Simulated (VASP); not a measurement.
Here is a VASP 6.6.1 calculation.

File INCAR:

```
SYSTEM = Zn3Co
PREC = Accurate ; ENCUT = 520
EDIFF = 1E-7 ; ISMEAR = -1
SIGMA = 0.05 ; LREAL = .FALSE.
LASPH = .TRUE. ; NELM = 150
ALGO = Normal ; ISIF = 2
LWAVE = .FALSE. ; LCHARG = .FALSE.
ISPIN = 2 ; MAGMOM = 0 0 0 2
LORBIT = 11 ; LMAXMIX = 4
GGA = PE ; NBANDS = 34
```

File KPOINTS:

```
Automatic mesh
0
G
  10 10 10
  0 0 0
```

POSCAR

```
Zn3Co
1.0
   -1.7935861200      1.7935861200      3.9696567700
    1.7935861200     -1.7935861200      3.9696567700
    1.7935861200      1.7935861200     -3.9696567700
Zn Co
3 1
Direct
    0.5000000000      0.5000000000      0.0000000000
    0.2500000000      0.7500000000      0.5000000000
    0.7500000000      0.2500000000      0.5000000000
    0.0000000000      0.0000000000      0.0000000000
```

Potentials or basis: VASP PAW PBE potentials, release 64 (Zn, Co).

Command:

```sh
$ cat potpaw_PBE.64/Zn/POTCAR potpaw_PBE.64/Co/POTCAR > POTCAR
$ mpirun -np 1 vasp_std > vasp.out
```

Question: What does it give for the net moment?

Answer: 0.60 μB per cell.

Question: Estimate the site moments.

Answer: Zn -0.01, -0.02; Co +0.66 μB.

Question: Predict the pressure.

Answer: 3.5 GPa.

Stress tensor (GPa, compression positive):
```
3.75 0.00 0.00
0.00 3.75 0.00
0.00 0.00 2.97
```

Cost: the PBE single point behind this (4 atoms in its input) took 5.6 min on one MPI rank of AMD EPYC 9R45 (Zen 5). The host was shared with other jobs.
